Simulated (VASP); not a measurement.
# Ca3SbP (P4/mmm) in VASP: further runs

Runs on Ca3SbP. Level: PBEsol. Tasks: single point.

All numbers are computed with VASP 6.6.1; they aren't measurements. Logs are shortened: lines on timing, memory, paths and dates and some standing lists are left out, and cuts for length are marked.

## 1. The cell of the first run

Symmetry: P4/mmm, No. 123, tetragonal system. The conventional cell has a = 5.382 Å, b = 5.382 Å, c = 4.844 Å, α = 90.00°, β = 90.00°, γ = 90.00°. Within 3.5 Å of Ca (site symmetry mmm) lie 2 P at 2.69 Å. Within 3.2 Å of Ca (site symmetry 4/mmm) lie 2 P at 2.42 Å. Sb (site symmetry 4/mmm) has 12 Ca at 3.62 to 3.81 Å and 8 P at 4.51 Å within 4.8 Å. Within 3.2 Å of P (site symmetry 4/mmm) lie 6 Ca at 2.42 to 2.69 Å.

## 2. Single point, PBEsol (strain -0.1000 x Voigt [0, 0, 1, 0, 0, 0])

File INCAR:

```
PREC = Accurate
ENCUT = 520
EDIFF = 1E-7
ISMEAR = 0
SIGMA = 0.05
LREAL = False
LASPH = True
NELM = 60
ALGO = Normal
ISIF = 2
LWAVE = False
LCHARG = False
GGA = PS
NBANDS = 28
```

File KPOINTS:

```
Automatic mesh
0
Gamma
  6 6 6
```

File POSCAR:

```
Ca3SbP
1.0
    5.3824437700      0.0000000000      0.0000000000
    0.0000000000      5.3824437700      0.0000000000
    0.0000000000      0.0000000000      4.8441993930
Ca Sb P
3 1 1
Direct
    0.0000000000      0.5000000000      0.5000000000
    0.5000000000      0.0000000000      0.5000000000
    0.5000000000      0.5000000000      0.0000000000
    0.0000000000      0.0000000000      0.0000000000
    0.5000000000      0.5000000000      0.5000000000
```

Potentials or basis: VASP PAW PBE potentials, release 64 (Ca_sv, Sb, P).

Run with:

```bash
cat potpaw_PBE.64/Ca_sv/POTCAR potpaw_PBE.64/Sb/POTCAR potpaw_PBE.64/P/POTCAR > POTCAR
mpirun -np 1 vasp_std > vasp.out
```

OUTCAR:

```text
PREC = Accurate
   ENCUT = 520
   EDIFF = 1E-7
   ISMEAR = 0
   LREAL = False
   LASPH = True
   NELM = 60
   ISIF = 2
   GGA = PS

 ion  position               nearest neighbor table
   1  0.000  0.500  0.500-   5 2.69   5 2.69
   2  0.500  0.000  0.500-   5 2.69   5 2.69
   3  0.500  0.500  0.000-   5 2.42   5 2.42
   4  0.000  0.000  0.000-
   5  0.500  0.500  0.500-   3 2.42   3 2.42   1 2.69   2 2.69   2 2.69   1 2.69

  LATTYP: Found a simple tetragonal cell.
 ALAT       =     5.3824437700
 C/A-ratio  =     0.9000000000

  Lattice vectors:

 A1 = (   5.3824437700,   0.0000000000,   0.0000000000)
 A2 = (   0.0000000000,   5.3824437700,   0.0000000000)
 A3 = (   0.0000000000,   0.0000000000,   4.8441993930)

Analysis of symmetry for initial positions (statically):
=====================================================================
 Subroutine PRICEL returns:
 Original cell was already a primitive cell.

 Routine SETGRP: Setting up the symmetry group for a
 simple tetragonal supercell.

 Subroutine GETGRP returns: Found 16 space group operations
 (whereof 16 operations were pure point group operations)
 out of a pool of 16 trial point group operations.

The static configuration has the point symmetry D_4h.

Analysis of symmetry for dynamics (positions and initial velocities):
=====================================================================
 Subroutine PRICEL returns:
 Original cell was already a primitive cell.

 Routine SETGRP: Setting up the symmetry group for a
 simple tetragonal supercell.

 Subroutine GETGRP returns: Found 16 space group operations
 (whereof 16 operations were pure point group operations)
 out of a pool of 16 trial point group operations.

The dynamic configuration has the point symmetry D_4h.

 Subroutine INISYM returns: Found 16 space group operations
 (whereof 16 operations are pure point group operations),
 and found     1 'primitive' translations

----------------------------------------------------------------------------------------

                                     Primitive cell

  volume of cell :     140.3399

  direct lattice vectors                    reciprocal lattice vectors
     5.382443770  0.000000000  0.000000000     0.185789214  0.000000000  0.000000000
     0.000000000  5.382443770  0.000000000     0.000000000  0.185789214  0.000000000
[... 85 lines left out ...]
   ISPIN  =      1    spin polarized calculation?
   LNONCOLLINEAR =      F non collinear calculations
   LSORBIT =      F    spin-orbit coupling
   LASPH  =      T    aspherical Exc in radial PAW
   ENCUT  =  520.0 eV  38.22 Ry    6.18 a.u.  10.01 10.01  9.01*2*pi/ulx,y,z
   NELM   =     60;   NELMIN=  2; NELMDL= -5     # of ELM steps
   EDIFF  = 0.1E-06   stopping-criterion for ELM
   LREAL  =      F    real-space projection
   EDIFFG = 0.1E-05   stopping-criterion for IOM
   NSW    =      0    number of steps for IOM
   IBRION =     -1    ionic relax: 0-MD 1-quasi-New 2-CG
   NFREE  =      0    steps in history (QN), initial steepest desc. (CG)
   ISIF   =      2    stress and relaxation
   ISYM   =      2    0-nonsym 1-usesym 2-fastsym
   POTIM  = 0.5000    time-step for ionic-motion
   TEBEG  =    0.0;   TEEND  =   0.0 temperature during run
   PSTRESS=    0.0 pullay stress
   NELECT =      40.0000    total number of electrons
   NUPDOWN=      -1.0000    fix difference up-down
   EMIN   =  10.00;   EMAX   =-10.00  energy-range for DOS
   EFERMI =   0.00;   METHOD = LEGACY
   ISMEAR =     0;   SIGMA  =   0.05  broadening in eV -4-tet -1-fermi 0-gaus
   EFERMI_NEDOS =   21; number of points for ismear=-14 and -15
   IALGO  =     38    algorithm
   IMIX   =      4    mixing-type and parameters
     AMIX     =   0.40;   BMIX     =  1.00
     AMIX_MAG =   1.60;   BMIX_MAG =  1.00
  volume/ion in A,a.u.               =      28.07       189.41
  Fermi-wavevector in a.u.,A,eV,Ry     =   1.077377  2.035948 15.792852  1.160742
  Thomas-Fermi vector in A             =   2.213287
   LORBIT       =      0    0 simple, 1 ext, 2 COOP (PROOUT), +10 PAW based schemes
   GGA     = PS    functional components
   LHFCALC =     F    Hartree Fock is set to
   AEXX    =    0.0000 exact exchange contribution
   IVDW    =     0    specifies the selected vdW correction
   LEPSILON=     F    determine dielectric tensor
   LRPA    =     F    only Hartree local field effects (RPA)
 non-spin polarized calculation
 Gauss-broadening in eV      SIGMA  =   0.05
  energy-cutoff  :      520.00
  volume of cell :      140.34
 maximum number of plane-waves:      3816
   NGX = 21   NGY = 21   NGZ = 19

 number of electron      39.9999994 magnetization

 Free energy of the ion-electron system (eV)
  ---------------------------------------------------
  ext. energy  EPLUGINS =         0.00000000
  ---------------------------------------------------
  free energy    TOTEN  =       -21.12789421 eV

  energy without entropy =      -21.12776900  energy(sigma->0) =      -21.12783160

 E-fermi :   4.3427     XC(G=0):  -9.0908

 val. band max:        4.2985459429   @ k =   0.0000   0.0000   0.0000
 cond. band min:       4.3894773082   @ k =   0.0000   0.0000   0.0000
 fundamental gap:      0.0909313653
 Fermi energy:         4.3427024361

 k-point     1 :       0.0000    0.0000    0.0000
  band No.  band energies     occupation
      1     -36.7926      2.00000
      2     -36.7759      2.00000
      3     -36.3267      2.00000
      4     -17.9870      2.00000
      5     -17.9704      2.00000
      6     -17.9704      2.00000
[... 733 lines left out ...]
     27       7.7505      0.00000
     28       7.8702      0.00000

 [... further k-points ...]
[... 5 lines left out ...]
  --------------------------------------------------------------------------------------
  -------------------------------------------------------------------------------------
  Total       -0.5894262     -0.5894262     12.6967062      0.0000000      0.0000000     -0.0000000
  in kB       -6.7291311     -6.7291311    144.9508077      0.0000000      0.0000000     -0.0000000
  external PRESSURE =      43.8308485 kB  Pullay stress =       0.0000000 kB

 VOLUME and BASIS-vectors are now :
 -----------------------------------------------------------------------------
  energy-cutoff  :      520.00
  volume of cell :      140.34
      direct lattice vectors                 reciprocal lattice vectors
     5.382443770  0.000000000  0.000000000     0.185789214  0.000000000  0.000000000
     0.000000000  5.382443770  0.000000000     0.000000000  0.185789214  0.000000000
     0.000000000  0.000000000  4.844199393     0.000000000  0.000000000  0.206432461

 POSITION                                       TOTAL-FORCE (eV/Angst)
 -----------------------------------------------------------------------------------
      0.00000      2.69122      2.42210         0.000000      0.000000      0.000000
      2.69122      0.00000      2.42210         0.000000      0.000000      0.000000
      2.69122      2.69122      0.00000         0.000000      0.000000      0.000000
      0.00000      0.00000      0.00000         0.000000      0.000000      0.000000
      2.69122      2.69122      2.42210         0.000000      0.000000      0.000000
 -----------------------------------------------------------------------------------
    total drift:                                0.000000     -0.000000     -0.000000

  FREE ENERGIE OF THE ION-ELECTRON SYSTEM (eV)
  ---------------------------------------------------
  free  energy   TOTEN  =       -21.1278942110 eV

  energy  without entropy=      -21.1277689969  energy(sigma->0) =      -21.12783160
```

OSZICAR:

```text
N       E                     dE             d eps       ncg     rms          rms(c)
DAV:   1     0.359087716123E+03    0.35909E+03   -0.18928E+04  2240   0.130E+03
DAV:   2     0.168475800761E+01   -0.35740E+03   -0.35172E+03  2472   0.377E+02
DAV:   3    -0.209112030540E+02   -0.22596E+02   -0.22431E+02  3604   0.760E+01
DAV:   4    -0.228182313413E+02   -0.19070E+01   -0.19006E+01  3568   0.190E+01
DAV:   5    -0.229157039176E+02   -0.97473E-01   -0.97455E-01  3448   0.372E+00    0.777E+00
DAV:   6    -0.213268364077E+02    0.15889E+01   -0.35906E+00  2564   0.652E+00    0.482E+00
DAV:   7    -0.211318197571E+02    0.19502E+00   -0.16424E+00  3020   0.499E+00    0.200E+00
DAV:   8    -0.211349689904E+02   -0.31492E-02   -0.40131E-01  2624   0.254E+00    0.552E-01
DAV:   9    -0.211277243619E+02    0.72446E-02   -0.49619E-02  3184   0.877E-01    0.236E-01
DAV:  10    -0.211278075478E+02   -0.83186E-04   -0.14827E-02  3384   0.382E-01    0.173E-01
DAV:  11    -0.211279235925E+02   -0.11604E-03   -0.21700E-03  2640   0.200E-01    0.570E-02
DAV:  12    -0.211278955357E+02    0.28057E-04   -0.28427E-04  2752   0.770E-02    0.206E-02
DAV:  13    -0.211278951705E+02    0.36519E-06   -0.42054E-05  3592   0.298E-02    0.107E-02
DAV:  14    -0.211278947173E+02    0.45319E-06   -0.42727E-06  2908   0.105E-02    0.367E-03
DAV:  15    -0.211278942492E+02    0.46804E-06   -0.44385E-07  2608   0.327E-03    0.215E-03
DAV:  16    -0.211278942110E+02    0.38201E-07   -0.33038E-07  2212   0.187E-03
   1 F= -.21127894E+02 E0= -.21127832E+02  d E =-.125214E-03
```

Wall time 2.6 min (1 thread of Oxide Virtual Turin-like, shared host); peak memory 0.29 GiB.

Results:

```
Free energy            : -21.1279 eV
Pressure               : 4.4 GPa
Band gap on the k mesh : 0.09 eV, direct
```

Caveat: the cell differs from its parent crystal (strain -0.1000 x Voigt [0, 0, 1, 0, 0, 0]); the PAW data sets were made with another functional, which shifts forces and pressure a little; spin-orbit coupling is left out, which moves the levels of the heavy elements. A k mesh can miss the band edges.

## 3. Single point, PBEsol (strain +0.0750 x Voigt [0, 0, 1, 0, 0, 0])

File INCAR:

```
SYSTEM = Ca3SbP
ALGO = Normal
EDIFF = 1E-6
ENCUT = 520
GGA = PS
ISIF = 2
ISMEAR = 0
LASPH = .TRUE.
LCHARG = .FALSE.
LREAL = .FALSE.
LWAVE = .FALSE.
NBANDS = 28
NELM = 60
PREC = Accurate
SIGMA = 0.05
```

File KPOINTS:

```
k-points
0
G
  6 6 6
  0 0 0
```

POSCAR, as its differences from that of step 2:

```diff
@@ -4,3 +4,3 @@
     0.0000000000      5.3824437700      0.0000000000
-    0.0000000000      0.0000000000      4.8441993930
+    0.0000000000      0.0000000000      5.7861270527
 Ca Sb P
```

Potentials or basis: VASP PAW PBE potentials, release 64 (Ca_sv, Sb, P).

Run with:

```bash
cat potpaw_PBE.64/Ca_sv/POTCAR potpaw_PBE.64/Sb/POTCAR potpaw_PBE.64/P/POTCAR > POTCAR
mpirun -np 1 vasp_std > vasp.out
```

OUTCAR:

```text
SYSTEM = Ca3SbP
   EDIFF = 1E-6
   ENCUT = 520
   GGA = PS
   ISIF = 2
   ISMEAR = 0
   LASPH = .TRUE.
   LREAL = .FALSE.
   NELM = 60
   PREC = Accurate

 ion  position               nearest neighbor table
   1  0.000  0.500  0.500-   5 2.69   5 2.69
   2  0.500  0.000  0.500-   5 2.69   5 2.69
   3  0.500  0.500  0.000-   5 2.89   5 2.89
   4  0.000  0.000  0.000-
   5  0.500  0.500  0.500-   1 2.69   2 2.69   2 2.69   1 2.69   3 2.89   3 2.89

  LATTYP: Found a simple tetragonal cell.
 ALAT       =     5.3824437700
 C/A-ratio  =     1.0750000000

  Lattice vectors:

 A1 = (   5.3824437700,   0.0000000000,   0.0000000000)
 A2 = (   0.0000000000,   5.3824437700,   0.0000000000)
 A3 = (   0.0000000000,   0.0000000000,   5.7861270527)

Analysis of symmetry for initial positions (statically):
=====================================================================
 Subroutine PRICEL returns:
 Original cell was already a primitive cell.

[... 169 lines left out ...]
  ext. energy  EPLUGINS =         0.00000000
  ---------------------------------------------------
  free energy    TOTEN  =       -21.36569554 eV

  energy without entropy =      -21.36568122  energy(sigma->0) =      -21.36568838

 E-fermi :   3.0120     XC(G=0):  -8.4175

 val. band max:        2.9176314879   @ k =   0.0000   0.0000   0.0000
 cond. band min:       3.0977184045   @ k =   0.0000   0.0000   0.0000
 fundamental gap:      0.1800869167
 Fermi energy:         3.0119510146

 k-point     1 :       0.0000    0.0000    0.0000
  band No.  band energies     occupation
      1     -38.4687      2.00000
      2     -38.1963      2.00000
      3     -38.1814      2.00000
      4     -19.5719      2.00000
      5     -19.5719      2.00000
      6     -19.5026      2.00000
[... 733 lines left out ...]
     27       6.0987      0.00000
     28       6.2464      0.00000

 [... further k-points ...]
[... 5 lines left out ...]
  --------------------------------------------------------------------------------------
  -------------------------------------------------------------------------------------
  Total       -1.6943768     -1.6943768     -6.7258217      0.0000000      0.0000000     -0.0000000
  in kB      -16.1947267    -16.1947267    -64.2848984      0.0000000      0.0000000     -0.0000000
  external PRESSURE =     -32.2247839 kB  Pullay stress =       0.0000000 kB

 VOLUME and BASIS-vectors are now :
 -----------------------------------------------------------------------------
  energy-cutoff  :      520.00
  volume of cell :      167.63
      direct lattice vectors                 reciprocal lattice vectors
     5.382443770  0.000000000  0.000000000     0.185789214  0.000000000  0.000000000
     0.000000000  5.382443770  0.000000000     0.000000000  0.185789214  0.000000000
     0.000000000  0.000000000  5.786127053     0.000000000  0.000000000  0.172827176

 POSITION                                       TOTAL-FORCE (eV/Angst)
 -----------------------------------------------------------------------------------
      0.00000      2.69122      2.89306         0.000000      0.000000      0.000000
      2.69122      0.00000      2.89306         0.000000      0.000000      0.000000
      2.69122      2.69122      0.00000         0.000000      0.000000      0.000000
      0.00000      0.00000      0.00000         0.000000      0.000000      0.000000
      2.69122      2.69122      2.89306         0.000000      0.000000      0.000000
 -----------------------------------------------------------------------------------
    total drift:                                0.000000     -0.000000     -0.000000

  FREE ENERGIE OF THE ION-ELECTRON SYSTEM (eV)
  ---------------------------------------------------
  free  energy   TOTEN  =       -21.3656955433 eV

  energy  without entropy=      -21.3656812162  energy(sigma->0) =      -21.36568838
```

Run time: 3.2 min. Hardware: 1 thread of Oxide Virtual Turin-like, shared host; peak memory 0.33 GiB.

What came out:

| Property | Result |
| --- | --- |
| Free energy | -21.3657 eV |
| Pressure | -3.2 GPa |
| Band gap on the k mesh | 0.18 eV, direct |

Stress tensor (GPa, compression positive):
```
-1.62  0.00  0.00
 0.00 -1.62  0.00
 0.00  0.00 -6.43
```

Levels at points of the mesh, in eV from the valence-band top:
| k point | band 16 | band 17 | band 18 | band 19 | band 20 | band 21 | band 22 | band 23 | band 24 | band 25 |
| --- | --- | --- | --- | --- | --- | --- | --- | --- | --- | --- |
| (0.00, 0.00, 0.00) | -1.69 | -1.69 | -0.14 | 0.00 | 0.00 | 0.18 | 0.62 | 0.79 | 1.05 | 1.05 |
| (0.50, 0.00, 0.00) | -2.24 | -1.94 | -1.66 | -1.07 | -0.80 | 1.22 | 1.38 | 1.64 | 2.40 | 2.63 |
| (0.50, 0.50, 0.00) | -3.27 | -2.09 | -1.26 | -1.26 | -0.95 | 1.60 | 1.60 | 1.60 | 1.66 | 2.62 |
| (0.00, 0.00, 0.50) | -2.25 | -1.58 | -1.58 | -0.79 | -0.79 | 1.24 | 1.50 | 1.68 | 2.16 | 2.61 |
| (0.50, 0.00, 0.50) | -3.26 | -1.77 | -1.18 | -1.17 | -0.76 | 1.56 | 1.69 | 1.81 | 1.95 | 2.36 |
| (0.50, 0.50, 0.50) | -3.09 | -3.01 | -1.59 | -1.59 | -1.53 | 1.71 | 1.71 | 2.09 | 2.51 | 2.70 |

Caveat: the cell differs from its parent crystal (strain +0.0750 x Voigt [0, 0, 1, 0, 0, 0]); the PAW data sets were made with another functional, which shifts forces and pressure a little; spin-orbit coupling is left out, which moves the levels of the heavy elements. A k mesh can miss the band edges.
